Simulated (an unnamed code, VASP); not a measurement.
# CaC2 in two plane-wave programs, part 2 of 2

Aim: how closely do two programs agree when they are given the same cell, functional and k mesh? The cell is taken from a series of VASP runs on this material, whose earlier steps may have relaxed, scaled or displaced it; both programs get it as it stands.

VASP 6.6.1 and the unnamed code.

So far: Starting point; VASP: zone-centre phonons, PBEsol.

### 2. VASP: zone-centre phonons, PBEsol (continued)

Level of this step: PBEsol; plane waves and PAW (Ca_sv, C) (VASP).

Numbers of over 12 decimals in the logs are rounded to 6 here.

Parts of OUTCAR (step 2):

```text
ion  position               nearest neighbor table
   1  0.000  0.000  0.000-   2 2.57   3 2.57
   2  0.599  0.599  0.000-   3 1.26   1 2.57
   3  0.401  0.401  0.000-   2 1.26   1 2.57

  LATTYP: Found a body centered tetragonal cell.
 ALAT       =     3.8685980000
 C/A-ratio  =     1.6554374479

 Subroutine GETGRP returns: Found 16 space group operations
 (whereof 16 operations were pure point group operations)

The static configuration has the point symmetry D_4h.

 Found    244 irreducible k-points:

   k-points           NKPTS =    244   k-points in BZ     NKDIM =    244   number of bands    NBANDS=     15

   dimension x,y,z NGX =    32 NGY =   32 NGZ =   32
   dimension x,y,z NGXF=    64 NGYF=   64 NGZF=   64

   ENCUT  =  520.0 eV  38.22 Ry    6.18 a.u.   7.83  7.83  7.83*2*pi/ulx,y,z

   NELECT =      18.0000    total number of electrons

 k-points in reciprocal lattice and weights: Automatic mesh
   0.00000000  0.00000000  0.00000000       0.000
   0.07142857  0.00000000  0.00000000       0.003
   0.14285714 -0.00000000  0.00000000       0.003
   0.21428571  0.00000000 -0.00000000       0.003
   0.28571429  0.00000000  0.00000000       0.003
   0.35714286  0.00000000  0.00000000       0.003
   0.42857143  0.00000000 -0.00000000       0.003
   0.50000000  0.00000000 -0.00000000       0.001
   0.07142857  0.07142857  0.00000000       0.003
[...]
-0.42857143 -0.42857143  0.42857143       0.001
   0.50000000  0.50000000  0.50000000       0.000

 average (electrostatic) potential at core
       1 -46.1706       2 -51.2132       3 -51.2132

  Total       -0.4772533     -0.4772533     -0.7318406      0.0000000     -0.0000000      0.0000000
  in kB      -15.9557020    -15.9557020    -24.4671577      0.0000000     -0.0000000      0.0000000
  external PRESSURE =     -18.7928539 kB  Pullay stress =       0.0000000 kB

  energy-cutoff  :      520.00
  volume of cell :       47.92
      direct lattice vectors                 reciprocal lattice vectors
    -1.934299000  1.934299000  3.202111000     0.000000000  0.258491578  0.156146992
     1.934299000 -1.934299000  3.202111000     0.258491578  0.000000000  0.156146992
     1.934299000  1.934299000 -3.202111000     0.258491578  0.258491578  0.000000000

 POSITION                                       TOTAL-FORCE (eV/Angst)
 -----------------------------------------------------------------------------------
      0.00000      0.00000      0.00000        -0.000000     -0.000000     -0.000000
      0.00000      0.00000      3.83397         0.000000      0.000000     -0.005247
      0.00000      0.00000      2.57025        -0.000000     -0.000000      0.005247
 -----------------------------------------------------------------------------------
    total drift:                                0.000000      0.000000     -0.000000

 MACROSCOPIC STATIC DIELECTRIC TENSOR (including local field effects in DFT)
 ------------------------------------------------------
           3.711284     0.000000     0.000000
           0.000000     3.711284     0.000000
           0.000000     0.000000     4.822249
 ------------------------------------------------------

 PIEZOELECTRIC TENSOR (including local field effects)  for field in x, y, z        (C/m^2)
          XX          YY          ZZ          XY          YZ          ZX
  --------------------------------------------------------------------------------
  x     0.00000     0.00000     0.00000     0.00000     0.00000     0.00000
  y     0.00000     0.00000     0.00000     0.00000     0.00000     0.00000
  z     0.00000     0.00000     0.00000     0.00000     0.00000     0.00000

 BORN EFFECTIVE CHARGES (including local field effects) (in |e|, cummulative output)
 ---------------------------------------------------------------------------------
 ion    1
    1     2.36367    -0.00000     0.00000
    2    -0.00000     2.36367    -0.00000
    3     0.00000    -0.00000     2.03557
 ion    2
    1    -1.18183     0.00000     0.00000
    2     0.00000    -1.18183     0.00000
    3     0.00000    -0.00000    -1.01779
 ion    3
    1    -1.18183    -0.00000     0.00000
    2     0.00000    -1.18183     0.00000
    3     0.00000     0.00000    -1.01779

 Eigenvectors and eigenvalues of the dynamical matrix
 ----------------------------------------------------

   1 f  =   55.513237 THz   348.799955 2PiTHz 1851.722266 cm-1   229.584197 meV
             X         Y         Z           dx          dy          dz
      0.000000  0.000000  0.000000     0.000000   -0.000000   -0.000000
      0.000000  0.000000  3.833973     0.000000   -0.000000   -0.707107
      0.000000  0.000000  2.570249    -0.000000    0.000000    0.707107

   2 f  =    8.896392 THz    55.897679 2PiTHz  296.751694 cm-1    36.792504 meV
             X         Y         Z           dx          dy          dz
      0.000000  0.000000  0.000000    -0.000000   -0.000000   -0.000000
      0.000000  0.000000  3.833973    -0.706762    0.022064    0.000000
      0.000000  0.000000  2.570249     0.706762   -0.022064    0.000000

   3 f  =    8.896392 THz    55.897679 2PiTHz  296.751694 cm-1    36.792504 meV
             X         Y         Z           dx          dy          dz
      0.000000  0.000000  0.000000    -0.000000    0.000000    0.000000
      0.000000  0.000000  3.833973    -0.022064   -0.706762   -0.000000
      0.000000  0.000000  2.570249     0.022064    0.706762   -0.000000

   4 f  =    8.847463 THz    55.590249 2PiTHz  295.119594 cm-1    36.590150 meV
             X         Y         Z           dx          dy          dz
      0.000000  0.000000  0.000000     0.000000   -0.000000    0.612251
      0.000000  0.000000  3.833973    -0.000000    0.000000   -0.559083
      0.000000  0.000000  2.570249     0.000000   -0.000000   -0.559083

   5 f  =    6.527326 THz    41.012397 2PiTHz  217.728147 cm-1    26.994838 meV
             X         Y         Z           dx          dy          dz
      0.000000  0.000000  0.000000     0.611714   -0.033461   -0.000000
      0.000000  0.000000  3.833973    -0.558042    0.030526    0.000000
      0.000000  0.000000  2.570249    -0.558042    0.030526    0.000000

   6 f  =    6.527326 THz    41.012397 2PiTHz  217.728147 cm-1    26.994838 meV
             X         Y         Z           dx          dy          dz
      0.000000  0.000000  0.000000    -0.033461   -0.611714   -0.000000
      0.000000  0.000000  3.833973     0.030526    0.558042    0.000000
      0.000000  0.000000  2.570249     0.030526    0.558042    0.000000

   7 f/i=    0.000851 THz     0.005349 2PiTHz    0.028396 cm-1     0.003521 meV
             X         Y         Z           dx          dy          dz
      0.000000  0.000000  0.000000     0.000000    0.000000   -0.790663
      0.000000  0.000000  3.833973     0.000000    0.000000   -0.432927
      0.000000  0.000000  2.570249     0.000000    0.000000   -0.432927

   8 f/i=    0.003748 THz     0.023547 2PiTHz    0.125009 cm-1     0.015499 meV
             X         Y         Z           dx          dy          dz
      0.000000  0.000000  0.000000    -0.789557    0.035862   -0.000000
      0.000000  0.000000  3.833973    -0.432748    0.019656   -0.000000
      0.000000  0.000000  2.570249    -0.432748    0.019656   -0.000000

   9 f/i=    0.003748 THz     0.023547 2PiTHz    0.125009 cm-1     0.015499 meV
             X         Y         Z           dx          dy          dz
      0.000000  0.000000  0.000000     0.035862    0.789557    0.000000
      0.000000  0.000000  3.833973     0.019656    0.432748    0.000000
      0.000000  0.000000  2.570249     0.019656    0.432748    0.000000

 MACROSCOPIC STATIC DIELECTRIC TENSOR IONIC CONTRIBUTION
 ------------------------------------------------------
           8.051335     0.000000     0.000000
           0.000000     8.051335     0.000000
           0.000000     0.000000     3.252003
 ------------------------------------------------------

 ELASTIC MODULI CONTR FROM IONIC RELAXATION (kBar)
 Direction    XX          YY          ZZ          XY          YZ          ZX
 --------------------------------------------------------------------------------
 XX          -1.0819     -1.0819     59.8781      0.0000     -0.0000      0.0000
 YY          -1.0819     -1.0819     59.8781      0.0000     -0.0000      0.0000
 ZZ          59.8781     59.8781  -3314.0937      0.0000      0.0000     -0.0000
 XY           0.0000      0.0000      0.0000      0.0000      0.0000      0.0000
 YZ          -0.0000     -0.0000      0.0000      0.0000   -116.1339      0.0000
 ZX           0.0000      0.0000     -0.0000      0.0000      0.0000    -91.6106
 --------------------------------------------------------------------------------

 PIEZOELECTRIC TENSOR IONIC CONTR  for field in x, y, z        (C/m^2)
          XX          YY          ZZ          XY          YZ          ZX
  --------------------------------------------------------------------------------
  x    -0.00000    -0.00000     0.00000     0.00000     0.00000     0.00000
  y     0.00000     0.00000    -0.00000     0.00000    -0.00000     0.00000
  z     0.00000     0.00000    -0.00000     0.00000     0.00000     0.00000
```

### 3. The unnamed code: zone-centre phonons, PBEsol

The unnamed code runs on its default PAW (the set named soft_2) files.

The same cell, functional and mesh now go to the unnamed code, which takes its cutoff from its data sets.

input.yaml reads:

```yaml
crystal:
  lattice:
    - [-1.934299, 1.934299, 3.202111]
    - [1.934299, -1.934299, 3.202111]
    - [1.934299, 1.934299, -3.202111]
  atoms:
    - { symbol: Ca, position: [0.0, 0.0, 0.0] }
    - { symbol: C, position: [0.5986632771, 0.5986632771, 0.0] }
    - { symbol: C, position: [0.4013367229, 0.4013367229, 0.0] }
hamiltonian:
  xc: pbesol
  pseudopotentials: { kind: paw }
kpoints:
  mp_grid: { grid: [14, 14, 14] }
scf:
  occupations: { method: fixed }
phonons:
  method: dfpt
  qpoints: [[0, 0, 0]]
  dielectric: true
  rigid_motions: translations
```

Launch:

```
$ dft run input.yaml --threads 4 --pin off --max-ram 9216MiB --backend cpu --events-out ev --progress --plain --runs-dir out
```

Log:

```text
Engine: dft, aarch64-unknown-linux-gnu
Pseudopotentials: kind: paw
Pseudopotential: Ca, paw, valence charge 10, recommended cutoff 420 eV (normal), Ca.paw
Pseudopotential: C, paw, valence charge 4, recommended cutoff 420 eV (normal), C.paw
Functional definition: PBEsol
  exchange = pbesol_x
  correlation = pbesol_c
Crystal: 3 atoms, lattice volume = 47.923 Å³
Basis set: ecut = 420 eV, 943 PW (Γ), exchange–correlation on 60×60×60 points (8 copies of the dense FFT grid, shifted against one another)
Bands: 13, of which v1, the nominal top of the filled ones, is band 9 counted from 1 (8 counted from 0)
Symmetry: 16 space group operations
k-points: 744 of 2744 (irreducible under 2 space group operations, time reversal used)
Non-local potential: Ca, projectors of the file, l = 0: 3, l = 1: 2, l = 2: 2
Non-local potential: C, projectors of the file, l = 0: 2, l = 1: 2, l = 2: 1
PAW form: soft (Blöchl's): semilocal exchange-correlation on the pseudo side does not see the compensation charge
PAW frozen core: Ca, regenerated for the run's functional, and the local potential with it (the file was generated under x = pbe(κ = 0.804, μ = 0.219515), c = pbe(β = 0.066725))
PAW frozen core: C, regenerated for the run's functional, and the local potential with it (the file was generated under x = pbe(κ = 0.804, μ = 0.219515), c = pbe(β = 0.066725))
PAW one-centre angular grid: Ca, 110 points (default); XC on 64 Gauss nodes
PAW one-centre angular grid: C, 110 points (default); XC on 64 Gauss nodes
Initial density: superposition of atomic densities (neutral atoms: chi_scale 0, normalization atom), corrected by the library's trained network
Initial wavefunctions: pseudopotential atomic-orbital guess
Functional: x = pbesol(κ = 0.804, μ = 0.123457), c = pbesol(β = 0.046)
SCF iter   1: F=—  HF=-2286.885622 eV  |F-HF|=—  |Δ(HF+E_count)|=         —  Δρ=6.03e-3  dr2=2.17e-2  ethr=1.77e-3  ⟨swp⟩=4.2  Hψ=52331  notcnv=0  defer=423
preconditioner: auto → none  [insulator: Δε(μ)=1.085 eV  Ē_g=15.335 eV  n_scr=14 (ndim 8)  ℏωp=21.5 eV  f_vac=0.000  ε∞_Penn≈3.0]
SCF iter   2: F=—  HF=-2286.878659 eV  |F-HF|=—  |Δ(HF+E_count)|=   6.96e-3  Δρ=1.54e-3  dr2=7.13e-4  ethr=1.20e-4  ⟨swp⟩=2.1  Hψ=19801  notcnv=0  defer=1479
SCF iter   3: F=—  HF=-2286.878808 eV  |F-HF|=—  |Δ(HF+E_count)|=   1.49e-4  Δρ=6.58e-4  dr2=1.31e-4  ethr=3.96e-6  ⟨swp⟩=2.0  Hψ=17137  notcnv=0  defer=1485
SCF iter   4: F=—  HF=-2286.878905 eV  |F-HF|=—  |Δ(HF+E_count)|=   9.77e-5  Δρ=1.78e-4  dr2=7.36e-6  ethr=7.27e-7  ⟨swp⟩=2.0  Hψ=12648  notcnv=0  defer=217
SCF iter   5: F=—  HF=-2286.878913 eV  |F-HF|=—  |Δ(HF+E_count)|=   7.97e-6  Δρ=2.33e-5  dr2=3.76e-7  ethr=4.09e-8  ⟨swp⟩=2.1  Hψ=13391  notcnv=0  defer=8
SCF iter   6: F=—  HF=-2286.878912 eV  |F-HF|=—  |Δ(HF+E_count)|=   1.56e-6  Δρ=3.46e-6  dr2=2.01e-9  ethr=2.09e-9  ⟨swp⟩=2.5  Hψ=15185  notcnv=0  defer=5
SCF iter   7: F=—  HF=-2286.878912 eV  |F-HF|=—  |Δ(HF+E_count)|=   2.37e-9  Δρ=7.22e-7  dr2=1.36e-10  ethr=1.00e-12  ⟨swp⟩=8.3  Hψ=63265  notcnv=0
SCF iter   8: F=-2286.878912 eV  HF=-2286.878912 eV  |F-HF|=1.09e-11  |Δ(HF+E_count)|=  5.00e-12  Δρ=1.86e-7  dr2=1.59e-11  ethr=1.00e-12  ⟨swp⟩=6.0  Hψ=41511  notcnv=0
SCF 1 converged in 8 iterations: F = -2286.878912 eV  dr2 = 1.59e-11
  greatest PAW one-centre occupation: 0.995 electrons in one spin orbital (limit 2), on the Ca atom at site 0 (counted from 0), in its partial waves of l = 0
NSCF: frozen V_eff on 3 k-points
DFPT response loops at Γ: preconditioner auto → none (the input reference at scf.mixing.eps_inf says where Resta's filter doesn't serve); β = 0.50; Broyden in place of MSR1
── the response to a field inside a basis, on 14×14×14 k-points: an SCF that follows is theirs, and a resumed run solves both again ──
Bands: 10, of which v1, the nominal top of the filled ones, is band 9 counted from 1 (8 counted from 0)
k-points: 240 of 2744
Initial density: handed on by an earlier stage of this run
Initial wavefunctions: pseudopotential atomic-orbital guess (no wavefunctions were taken with the density)
Eigensolver: Dense (240 Hₖ)
SCF iter   1: F=—  HF=-2286.879264 eV  |F-HF|=—  |Δ(HF+E_count)|=         —  Δρ=2.26e-4  dr2=4.21e-6  ethr=1.00e-1
preconditioner: auto → none  [insulator: Δε(μ)=1.239 eV  Ē_g=13.536 eV  n_scr=14 (ndim 8)  ℏωp=21.5 eV  f_vac=0.000  ε∞_Penn≈3.5]
SCF iter   2: F=—  HF=-2286.879267 eV  |F-HF|=—  |Δ(HF+E_count)|=   2.46e-6  Δρ=1.10e-4  dr2=9.53e-7  ethr=2.34e-8
SCF iter   3: F=—  HF=-2286.879268 eV  |F-HF|=—  |Δ(HF+E_count)|=   1.01e-6  Δρ=2.83e-5  dr2=2.30e-7  ethr=5.29e-9
SCF iter   4: F=-2286.879268 eV  HF=-2286.879268 eV  |F-HF|=4.08e-10  |Δ(HF+E_count)|=   1.76e-8  Δρ=2.29e-6  dr2=9.67e-10  ethr=1.28e-9
SCF 1 converged in 4 iterations: F = -2286.879268 eV  dr2 = 9.67e-10
DFPT response loops at Γ: mixed as the last ones told, above
SCF converged after 8 iterations
Free energy (F): -2286.878912 eV
Harris-Foulkes:  -2286.878912 eV  (|F-HF|=1.09e-11)
Internal energy: -2286.878912 eV  (E = F + TS)
E sigma→0 (E₀):  -2286.878912 eV
Fermi energy:    4.849694 eV
--- Per-component energies (eV) ---
  E_band       = -151.712731
  E_kinetic    = 449.219713
  E_local      = -955.527943  (includes V_loc(G=0)·N_el)
  E_nonlocal   = 120.571119
  E_hartree    = 298.643466
  E_xc         = -229.125619
  E_vxc        = -286.070455  (∫ρ·V_xc dr)
  E_paw        = -1026.576632  (= ΣΔE_a)
  E_vpaw       = -77.192034  (= ΣTr[D̂ρ^β])
  E_aug_tail   = 0.000008  (compensation charges beyond the density's cutoff)
  E_ewald      = -944.244020
  E_core_change = 0.160995  (= ΣΔE_core)
  E_smearing   = -0.000000  (= −TS)
  E_closure    = 0.000000  (closes the sum)
  Σ components = -2286.878912   (vs F -2286.878912, Δ=0.00e0)
--- Band table (eV; the first three rows and the last of 744) ---
  k-point 0: bands = [... 5 lower, 2.1419, 2.5959, 3.9160, 3.9160, 7.9856, 7.9856, 9.1769, 10.0059]
  k-point 1: bands = [... 5 lower, 2.1174, 2.5291, 3.8085, 3.8642, 7.8453, 8.1967, 9.3484, 10.1774]
  k-point 2: bands = [... 5 lower, 2.0300, 2.3640, 3.6289, 3.7363, 7.4910, 8.7835, 9.8158, 10.4512]
  k-point 743: bands = [... 5 lower, 0.2925, 3.2740, 3.2740, 4.8444, 8.0346, 10.6996, 11.1642, 11.5336]
--- Phonons (Γ-DFPT): 4 representative perturbations + reference, on 744 of 2744 k-points (Σ response iterations 12) ---
  k mesh reduced under 2 symmetry operations, with k and −k counted as one. Each operation leaves every solved perturbation unchanged. A smaller set is not considered because the run solves the response to a homogeneous field
  ASR residual: 1.551e-4 → 0.000e0 eV/Å²; symmetrization residual: 1.823e-6 eV/Å²
  ASR residual per site (eV/Å²): 1.55e-4 1.49e-4 1.49e-4
  Γ frequencies (cm⁻¹): 0.00 0.00 0.00 215.79 215.79 292.20 306.44 306.44 1840.81
  ε∞ (high-frequency dielectric tensor):
        3.707898     0.000000     0.000000
        0.000000     3.707898    -0.000000
        0.000000    -0.000000     4.827115
  ε⁰ (static dielectric tensor: ions relaxed, cell fixed):
       11.890142     0.000000    -0.000000
        0.000000    11.890142    -0.000000
       -0.000000    -0.000000     8.150239
  ε⁰ − ε∞ (ionic part):
        8.182244     0.000000    -0.000000
        0.000000     8.182244    -0.000000
       -0.000000    -0.000000     3.323124
  softest optical mode at Γ: 215.79 cm⁻¹; the repairs (sum rule, projections) moved no ω² at Γ by more than (1.94 cm⁻¹)²
  Born effective charges Z* (e; rows j = field, columns β = displacement):
    site 0:
         2.36081    0.00000    0.00000
         0.00000    2.36081   -0.00000
        -0.00000   -0.00000    2.03728
    site 1:
        -1.18040   -0.00000   -0.00000
        -0.00000   -1.18040    0.00000
        -0.00000    0.00000   -1.01864
    site 2:
        -1.18040   -0.00000   -0.00000
        -0.00000   -1.18040   -0.00000
         0.00000   -0.00000   -1.01864
  Z* charge neutrality: 1.440e-3 e pre-enforcement
  solved inside a basis spanned on kpoints, on 14×14×14 k-points, its susceptibility summed on 16×16×18: ε∞ is read to err by 1.2e-2, Z* by 1.1e-2 e (field_mesh: kpoints solves on kpoints); Z* is corrected for what the basis lacks
  optical modes at Γ without the LO–TO term, one row a degenerate level:
      ω (cm⁻¹)  modes    IR ((D/Å)²/amu)
        215.79      2            17.1221
        292.20      1             6.3754
        306.44      2             0.0000
       1840.81      1             0.0000
  optical modes at Γ + LO–TO along q̂ = [1.0000, 0.0000, 0.0000]:
      ω (cm⁻¹)  modes    IR ((D/Å)²/amu)
        215.79      1             8.5610
        292.20      1             6.3754
[...]
optical modes at Γ + LO–TO along q̂ = [0.0000, 1.0000, 0.0000]:
      ω (cm⁻¹)  modes    IR ((D/Å)²/amu)
[...]
292.20      1             6.3754
        306.44      2             0.0000
        386.42      1             8.5610
       1840.81      1             0.0000
  optical modes at Γ + LO–TO along q̂ = [0.0000, 0.0000, 1.0000]:
      ω (cm⁻¹)  modes    IR ((D/Å)²/amu)
        215.79      2            17.1221
        306.44      2             0.0000
        379.69      1             6.3754
       1840.81      1             0.0000
--- Phonons (arbitrary-q DFPT): 1 explicit q-point ---
  q = [0, 0, 0] (of the zone-centre solve; hermiticity 4.61e-8, symmetrization 5.04e-9): -0.00 -0.00 0.00 215.79 215.79 292.20 306.44 306.44 1840.81
  sum rule: each row above includes the acoustic sum rule's correction from the zone centre's row sums; it moved no ω² by more than (1.84 cm⁻¹)²
```

Wall time 1.8 min (4 threads of Arm Neoverse V1, shared host); peak memory 1.9 GiB; 6.8 min of CPU time.

In the SCF lines HF is the Harris–Foulkes energy and dr2 the Hartree energy of the density residual, in eV; the loop may stop once dr2 is under the threshold and the program's other checks hold. Hψ counts applications of the Hamiltonian.

### 4. Comparison

Known differences besides the potentials themselves: the cutoff is 420 eV in the unnamed code and 520 eV in VASP; the unnamed code makes its cores anew for this functional, VASP keeps those of its PBE data sets; VASP leaves aspherical gradient terms in its spheres out (LASPH is not set), the unnamed code keeps them. Total energies have different zeros and are not compared.

Both answers:

```
                                     quantity  unnamed   VASP  difference
                                        ε∞ xx    3.71    3.71     -0.09 %
                                        ε∞ yy    3.71    3.71     -0.09 %
                                        ε∞ zz    4.83    4.82     +0.10 %
Born charge of Ca1 (mean of the diagonal) (e)    2.25    2.25        0.00
 Born charge of C2 (mean of the diagonal) (e)   -1.13   -1.13        0.00
                   optical mode 1 to 2 (cm⁻¹)   215.8   217.7     -0.89 %
                        optical mode 3 (cm⁻¹)   292.2   295.1     -0.99 %
                   optical mode 4 to 5 (cm⁻¹)   306.4   296.8     +3.26 %
                        optical mode 6 (cm⁻¹)  1840.8  1851.7     -0.59 %
```

Modes are paired by rising frequency and degeneracy, not by their patterns, so a pair may still set unlike modes beside each other.

### 5. What came out

| Quantity | Value |
| --- | --- |
| r.m.s. difference of the optical zone-centre modes, each program's sorted by frequency (zone-centre phonons, PBEsol) | 7.3 cm⁻¹ |
| difference in optical mode 4 to 5 (zone-centre phonons, PBEsol) | +3.3 % |

**Reading.** The r.m.s. difference of the optical zone-centre modes, each program's sorted by frequency is 7.3 cm⁻¹ (zone-centre phonons, PBEsol). Among the rows given in per cent, the largest difference of the zone-centre phonons, PBEsol pair is in optical mode 4 to 5, +3.3 %. 1 further run of this series is not shown here. How closely two codes agree says nothing of how well the functional describes the real material.

[Lines on the potential files, build, host, timing and source positions are cut from VASP's logs without a mark.]

[Logs are printed without paths, hosts, clocks, repeated set-up lines and the standing remarks that a program may print on its own settings, such as how far it seeks lower states.]

[Hosts, paths, dates, database ids (printed as entryN), source tags and the programs' standing remarks are cut or masked in the printed files.]
